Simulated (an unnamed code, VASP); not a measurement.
# BaTiO3: VASP beside the unnamed code, part 2 of 2

Wanted: the spread between two codes on one cell, functional and k mesh.  The cell comes out of the VASP series on this material, whose earlier steps may have relaxed, scaled or displaced it; both programs get it as it stands.

VASP 6.6.1 and the unnamed code.

So far, pressure (GPa): step 4 (differences) -1.92.

## (6) VASP: single point, PBEsol

Level of this step: PBEsol, no spin polarisation; plane waves and PAW (Ba_sv, Ti_sv, O) (VASP).

With cell and atoms fixed, the geometry can't cause a difference; cores, projectors, grids and the points listed under the comparison can. The cell compared in this pair holds 59.46 Å³, against 63.25 Å³ for the pair before.

Input file INCAR:

```
SYSTEM = BaTiO3
PREC = Accurate
ENCUT = 520
EDIFF = 1E-06
NELM = 100
ISMEAR = 0
SIGMA = 0.05
LREAL = .FALSE.
ALGO = Normal
GGA = PS
NBANDS = 26
LASPH = .TRUE.
LORBIT = 11
LWAVE = .FALSE.
LCHARG = .FALSE.
KPAR = 4
ISIF = 2
```

Input file POSCAR:

```
BaTiO3
1.0
    3.9030209586      0.0000000000      0.0000000000
    0.0000000000      3.9030209586      0.0000000000
    0.0000000000      0.0000000000      3.9030209586
Ba Ti O
1 1 3
Direct
    0.5000000000      0.5000000000      0.5000000000
    0.0000000000      0.0000000000      0.0000000000
    0.5000000000      0.0000000000      0.0000000000
    0.0000000000      0.5000000000      0.0000000000
    0.0000000000      0.0000000000      0.5000000000
```

Input file KPOINTS:

```
Automatic mesh
0
Gamma
5 5 5
0 0 0
```

PAW data sets: Ba_sv, Ti_sv and O (PBE family, release 64).

On the command line:

```bash
mpirun -np 4 vasp_std
```

Numbers of over 12 decimals in the logs are rounded to 6 here.

Log:

```text
[banner, memory and clock lines left out]
running    4 mpi-ranks, on    1 nodes
[...]
[... a notice as in an earlier step ...]

 LDA part: xc-table for (Slater+PW92), standard interpolation
 POSCAR, INCAR and KPOINTS ok, starting setup
[...]
entering main loop
       N       E                     dE             d eps       ncg     rms          rms(c)
DAV:   1     0.444795317344E+03    0.44480E+03   -0.20610E+04   520   0.167E+03
DAV:   2    -0.107985106400E+02   -0.45559E+03   -0.44118E+03   618   0.453E+02
DAV:   3    -0.500339078585E+02   -0.39235E+02   -0.38920E+02   598   0.140E+02
DAV:   4    -0.518539741145E+02   -0.18201E+01   -0.18173E+01   792   0.271E+01
[...]
DAV:  13    -0.418319955251E+02    0.78100E-06   -0.22112E-04   708   0.911E-02    0.256E-02
DAV:  14    -0.418319997806E+02   -0.42555E-05   -0.63723E-05   756   0.767E-02    0.998E-03
DAV:  15    -0.418320001651E+02   -0.38446E-06   -0.68973E-06   680   0.196E-02
   1 F= -.41832000E+02 E0= -.41832000E+02  d E =-.339258E-20
```

OUTCAR, selected parts (step 6):

```text
  Total        4.6928102      4.6928102      4.6928102     -0.0000000      0.0000000     -0.0000000
  in kB      126.4564302    126.4564302    126.4564302     -0.0000000      0.0000000     -0.0000000
  external PRESSURE =     126.4564302 kB  Pullay stress =       0.0000000 kB

 POSITION                                       TOTAL-FORCE (eV/Angst)
 -----------------------------------------------------------------------------------
      1.95151      1.95151      1.95151         0.000000      0.000000      0.000000
      0.00000      0.00000      0.00000         0.000000      0.000000      0.000000
      1.95151      0.00000      0.00000         0.000000      0.000000      0.000000
      0.00000      1.95151      0.00000         0.000000      0.000000      0.000000
      0.00000      0.00000      1.95151         0.000000      0.000000      0.000000
 -----------------------------------------------------------------------------------
    total drift:                               -0.000000     -0.000000      0.000000

  FREE ENERGIE OF THE ION-ELECTRON SYSTEM (eV)
  ---------------------------------------------------
  free  energy   TOTEN  =       -41.8320001651 eV

  energy  without entropy=      -41.8320001651  energy(sigma->0) =      -41.83200017

[... 3 further parts left out ...]
[key lines of the parts left out:]
E-fermi :   4.5520
```

The scan keeps the cell's shape and the fractional positions fixed.

## (7) the unnamed code: single point, PBEsol

The same cell, functional, mesh and smearing now go to the unnamed code, which takes its cutoff from its data sets.

The cell is a member of a volume series, scaled by 0.94 from a relaxed one, so a pressure remains.

Input file input.yaml:

```yaml
crystal:
  lattice:
    - [3.9030209586, 0.0, 0.0]
    - [0.0, 3.9030209586, 0.0]
    - [0.0, 0.0, 3.9030209586]
  atoms:
    - { symbol: Ba, position: [0.5, 0.5, 0.5] }
    - { symbol: Ti, position: [0.0, 0.0, 0.0] }
    - { symbol: O, position: [0.5, 0.0, 0.0] }
    - { symbol: O, position: [0.0, 0.5, 0.0] }
    - { symbol: O, position: [0.0, 0.0, 0.5] }
hamiltonian:
  xc: pbesol
  pseudopotentials: { kind: paw }
kpoints:
  mp_grid: { grid: [5, 5, 5] }
scf:
  occupations: { method: gaussian, width: 0.05 }
  n_extra_bands: 5
output:
  forces: true
  stress: true
  eigenvalues: true
```

On the command line:

```bash
dft run input.yaml --threads 2 --pin off --max-ram 4608MiB --backend cpu --events-out ev --progress --plain --runs-dir out
```

Log:

```text
[...]
Crystal: 5 atoms, lattice volume = 59.457 Å³
Basis set: ecut = 420 eV, 1189 PW (Γ), exchange–correlation on 54×54×54 points (8 copies of the dense FFT grid, shifted against one another)
Bands: 25, of which v1, the nominal top of the filled ones, is band 20 counted from 1 (19 counted from 0)
Symmetry: 48 space group operations
[...]
k-points: 10 of 125
[...]
k-point 0: bands = [... 16 lower, 10.0026, 11.2531, 11.2531, 11.2531, 13.1776, 13.1776, 13.1776, 15.8065, ... 1 higher]
  k-point 1: bands = [... 16 lower, 9.6625, 10.3585, 10.9767, 10.9767, 13.2312, 13.9750, 13.9750, 15.8202, ... 1 higher]
  k-point 2: bands = [... 16 lower, 9.3754, 9.3934, 10.6531, 10.6531, 13.3217, 15.0246, 15.0246, 15.8274, ... 1 higher]
  k-point 9: bands = [... 16 lower, 8.9303, 10.9900, 10.9900, 11.1283, 15.7609, 15.7609, 15.7711, 18.8414, ... 1 higher]
[key lines of the parts left out:]
SCF converged after 6 iterations
Free energy (F): -10027.363924 eV
Fermi energy:    12.215319 eV
P = ⅓ Tr σ = 10.3019 GPa (103.019 kbar)
```

Wall time 2.8 s (2 threads of Arm Neoverse N1, shared host); peak memory 0.32 GiB.

The run ends at a pressure of 10.30 GPa.

## (8) Side by side

Both answers:

| quantity | unnamed code | VASP | difference |
| --- | --- | --- | --- |
| pressure (GPa) | 10.30 | 12.65 | -2.34 |
| gap on the k mesh (eV) | 1.924 | 1.894 | +0.031 |

The unnamed code's pressure holds a Pulay correction of 0.64 GPa; VASP's holds none.

## (9) What moves the difference

The difference is large enough to ask for its cause, so further runs change the set-up of one program at a time, as the table lists.

| run | difference in pressure (GPa) |
| --- | --- |
| as above | -2.3 |
| cores kept as stored, as VASP does, whose cores stay as stored | -2.2 |
| unnamed code's all-electron LAPW method | -2.3 |
| unnamed code's larger PAW set (cutoff 910 eV) | -2.3 |
| norm-conserving potentials (cutoff 1143 eV) | -2.8 |

Wall times of the further runs, in the table's order: the unnamed code 1.8 s, the unnamed code 27 s, the unnamed code 7 s and the unnamed code 7.1 s, on 2 threads of Arm Neoverse N1, shared host.

## (10) VASP: single point, PBEsol

A single point gives forces, pressure and levels at one fixed geometry, so differences don't come from the geometry; what else differs is listed under the comparison. The cell compared in this pair holds 67.05 Å³, against 59.46 Å³ for the pair before.

INCAR is that of step 6.

POSCAR: that of step 6 with these lines changed.

```diff
@@ -2,5 +2,5 @@
 1.0
-    3.9030209586      0.0000000000      0.0000000000
-    0.0000000000      3.9030209586      0.0000000000
-    0.0000000000      0.0000000000      3.9030209586
+    4.0625016833      0.0000000000      0.0000000000
+    0.0000000000      4.0625016833      0.0000000000
+    0.0000000000      0.0000000000      4.0625016833
 Ba Ti O
```

KPOINTS is that of step 6.

On the command line:

```bash
mpirun -np 4 vasp_std
```

Log:

```text
[... set-up lines as in an earlier step ...]
 entering main loop
       N       E                     dE             d eps       ncg     rms          rms(c)
DAV:   1     0.438601638420E+03    0.43860E+03   -0.20538E+04   520   0.163E+03
DAV:   2    -0.991310290640E+01   -0.44851E+03   -0.43413E+03   612   0.437E+02
DAV:   3    -0.504851384448E+02   -0.40572E+02   -0.40373E+02   616   0.138E+02
DAV:   4    -0.523699111153E+02   -0.18848E+01   -0.18816E+01   776   0.273E+01
[...]
DAV:  13    -0.418686749432E+02    0.31143E-03   -0.12477E-03   694   0.345E-01    0.202E-02
DAV:  14    -0.418686752461E+02   -0.30292E-06   -0.45844E-05   660   0.641E-02    0.705E-03
DAV:  15    -0.418686747559E+02    0.49020E-06   -0.34084E-06   640   0.179E-02
   1 F= -.41868675E+02 E0= -.41868675E+02  d E =-.244405E-27
```

Parts of OUTCAR (step 10):

```text
  Total       -3.8221609     -3.8221609     -3.8221609     -0.0000000      0.0000000     -0.0000000
  in kB      -91.3353476    -91.3353476    -91.3353476     -0.0000000      0.0000000     -0.0000000
  external PRESSURE =     -91.3353476 kB  Pullay stress =       0.0000000 kB

 POSITION                                       TOTAL-FORCE (eV/Angst)
 -----------------------------------------------------------------------------------
      2.03125      2.03125      2.03125         0.000000      0.000000      0.000000
      0.00000      0.00000      0.00000         0.000000      0.000000      0.000000
      2.03125      0.00000      0.00000         0.000000      0.000000      0.000000
      0.00000      2.03125      0.00000         0.000000      0.000000      0.000000
      0.00000      0.00000      2.03125         0.000000      0.000000      0.000000
 -----------------------------------------------------------------------------------
    total drift:                                0.000000     -0.000000      0.000000

  FREE ENERGIE OF THE ION-ELECTRON SYSTEM (eV)
  ---------------------------------------------------
  free  energy   TOTEN  =       -41.8686747559 eV

  energy  without entropy=      -41.8686747559  energy(sigma->0) =      -41.86867476

[... 1 part as in an earlier step ...]

[... 2 further parts left out ...]
[key lines of the parts left out:]
E-fermi :   3.6211
```

The run ends at a pressure of -9.13 GPa.

## (11) the unnamed code: single point, PBEsol

The same cell, functional, mesh and smearing now go to the unnamed code, which takes its cutoff from its data sets.

The cell is a member of a volume series, scaled by 1.06 from a relaxed one, so a pressure remains.

input.yaml: that of step 7 with these lines changed.

```diff
@@ -2,5 +2,5 @@
   lattice:
-    - [3.9030209586, 0.0, 0.0]
-    - [0.0, 3.9030209586, 0.0]
-    - [0.0, 0.0, 3.9030209586]
+    - [4.0625016833, 0.0, 0.0]
+    - [0.0, 4.0625016833, 0.0]
+    - [0.0, 0.0, 4.0625016833]
   atoms:
```

On the command line:

```bash
dft run input.yaml --threads 2 --pin off --max-ram 4608MiB --backend cpu --events-out ev --progress --plain --runs-dir out
```

Log:

```text
[...]
Crystal: 5 atoms, lattice volume = 67.047 Å³
Basis set: ecut = 420 eV, 1357 PW (Γ), exchange–correlation on 60×60×60 points (8 copies of the dense FFT grid, shifted against one another)
Bands: 25, of which v1, the nominal top of the filled ones, is band 20 counted from 1 (19 counted from 0)
Symmetry: 48 space group operations
[...]
k-points: 10 of 125
[...]
k-point 0: bands = [... 16 lower, 8.4854, 9.3937, 9.3937, 9.3937, 11.2124, 11.2124, 11.2124, 13.2375, ... 1 higher]
  k-point 1: bands = [... 16 lower, 8.2065, 8.5997, 9.1640, 9.1640, 11.2528, 11.8688, 11.8688, 13.2388, ... 1 higher]
  k-point 2: bands = [... 16 lower, 7.7969, 7.8208, 8.8986, 8.8986, 11.3204, 12.7173, 12.7173, 13.2410, ... 1 higher]
  k-point 9: bands = [... 16 lower, 7.1598, 9.3017, 9.3017, 9.4301, 13.3130, 13.3153, 13.3153, 16.2793, ... 1 higher]
[key lines of the parts left out:]
SCF converged after 6 iterations
Free energy (F): -10027.299932 eV
Fermi energy:    10.321953 eV
P = ⅓ Tr σ = -10.6667 GPa (-106.667 kbar)
```

Wall time 2.2 s (2 threads); peak memory 0.33 GiB; 2.9 s of CPU time.

Between step 8 and this run (cell volume +12.8 %) the value for the pressure moves from 10.3 GPa to -10.7 GPa.

## (12) Differences

Both answers:

| quantity | unnamed code | VASP | difference |
| --- | --- | --- | --- |
| pressure (GPa) | -10.67 | -9.13 | -1.53 |
| gap on the k mesh (eV) | 1.782 | 1.721 | +0.061 |

The unnamed code's pressure holds a Pulay correction of 0.58 GPa; VASP's holds none.

## (13) Further runs

The difference is large enough to ask for its cause, so further runs change the set-up of one program at a time, as the table lists.

| run | difference in pressure (GPa) |
| --- | --- |
| as above | -1.5 |
| cores kept as stored, as VASP does, whose cores stay as stored | -1.5 |
| unnamed code's all-electron LAPW method | -1.5 |
| unnamed code's larger PAW set (cutoff 910 eV) | -1.5 |
| norm-conserving potentials (cutoff 1143 eV) | -1.8 |

Wall times of the further runs, in the table's order: the unnamed code 2.6 s, the unnamed code 25 s, the unnamed code 5.4 s and the unnamed code 6.8 s, on 2 threads of Arm Neoverse N1, shared host.

## (14) What came out

| Property | Result |
| --- | --- |
| difference in pressure (band structure, PBEsol) | -1.9 GPa |
| difference in gap over the path points (band structure, PBEsol) | 0.069 eV |
| difference in pressure (single point, PBEsol, volume scaled by 0.94) | -2.3 GPa |
| difference in pressure (single point, PBEsol, volume scaled by 1.06) | -1.5 GPa |
| difference in gap on the k mesh (single point, PBEsol) | 0.061 eV |

The difference in pressure is -2.3 GPa (single point, PBEsol), beyond the 1 GPa picked in this series as the mark of a large difference. For band structure, PBEsol: no further run halves the difference in pressure; only the unnamed code's side was varied, and the unnamed code's runs with other potentials lie closer to each other than to VASP, which for this quantity points to VASP's side; this was not tested here. The all-electron run, which needs no data set, lies 1.9 GPa from VASP and 0.010 GPa from the unnamed code's PAW result, so it sides with the unnamed code. For single point, PBEsol: no further run halves the difference in pressure; only the unnamed code's side was varied, and the unnamed code's runs with other potentials lie closer to each other than to VASP, which for this quantity points to VASP's side; this was not tested here. The all-electron run, which needs no data set, lies 2.3 GPa from VASP and 0.0034 GPa from the unnamed code's PAW result, so it sides with the unnamed code. The all-electron run, which needs no data set, lies 1.5 GPa from VASP and 0.020 GPa from the unnamed code's PAW result, so it sides with the unnamed code. 5 further runs on this material are not shown. How closely two codes agree says nothing of how well the functional describes the real material.

[Lines on the potential files, build, host, timing and source positions are cut from VASP's logs without a mark.]

[Logs are printed without paths, hosts, clocks, repeated set-up lines and the standing remarks that a program may print on its own settings, such as how far it seeks lower states.]

[Hosts, paths, dates, database ids (printed as entryN), source tags and the programs' standing remarks are cut or masked in the printed files.]
